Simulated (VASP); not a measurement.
## TaAgO3: single point with PBE

Crystal: TaAgO3.

```
Ta Ag O
1.0
     2.78349    1.60705    4.63722
    -2.78349    1.60705    4.63722
     0.00000   -3.21410    4.63722
Ta Ag O
2 2 6
Direct
  0.00000 0.00000 0.00000
  0.50000 0.50000 0.50000
  0.75000 0.75000 0.75000
  0.25000 0.25000 0.25000
  0.80680 0.69320 0.25000
  0.69320 0.25000 0.80680
  0.25000 0.80680 0.69320
  0.19320 0.30680 0.75000
  0.75000 0.19320 0.30680
  0.30680 0.75000 0.19320
```

Measurements of this composition are mostly on another form, of space group No. 161.

| Property | Result |
| --- | --- |
| Program | VASP 6.6.1 |
| Task | single point |
| Functional | PBE |
| Potentials or basis | VASP PAW PBE potentials, release 64 (Ta_pv, Ag, O) |
| Cutoff | 520 eV |
| k mesh | 4 × 4 × 4 |
| Occupations | gaussian, width 0.01 eV |
| Spin | no spin polarisation |

```yaml
Pressure: 0.4 GPa
Largest_force: 0.026 eV/Å
Band_gap_on_the_k_mesh: 1.92 eV, indirect (least direct gap 1.99 eV)
```

Forces in eV/Å, atoms in the order of the input:
```
Ta   0.000  0.000  0.000
Ta   0.000  0.000  0.000
Ag   0.000  0.000  0.000
Ag   0.000  0.000  0.000
O    0.026  0.000  0.000
O   -0.013 -0.022  0.000
O   -0.013  0.022  0.000
O   -0.026  0.000  0.000
O    0.013 -0.022  0.000
O    0.013  0.022  0.000
```

Stress tensor (GPa, compression positive):
```
0.36 0.00 0.00
0.00 0.36 0.00
0.00 0.00 0.47
```

Levels at points of the mesh, in eV from the valence-band top:
```tsv
k point	band 38	band 39	band 40	band 41	band 42	band 43
(0.00, 0.00, 0.00)	-0.52	-0.14	-0.14	2.09	2.13	2.13
(0.50, 0.00, 0.00)	-0.25	-0.05	-0.05	3.46	3.46	3.98
(0.50, 0.50, 0.00)	-0.16	-0.07	-0.07	1.92	3.88	4.17
(0.50, 0.50, 0.50)	-0.23	-0.23	-0.23	3.47	3.47	4.15
```

It took 65 s on 1 thread of Intel(R) Xeon(R) 6975P-C (Granite Rapids), on a shared host, peak memory 0.29 GiB.

Caveat: spin-orbit coupling is left out, which moves the levels of the heavy elements. Expect the measured gap to be larger: semilocal functionals such as PBE lack the derivative discontinuity.
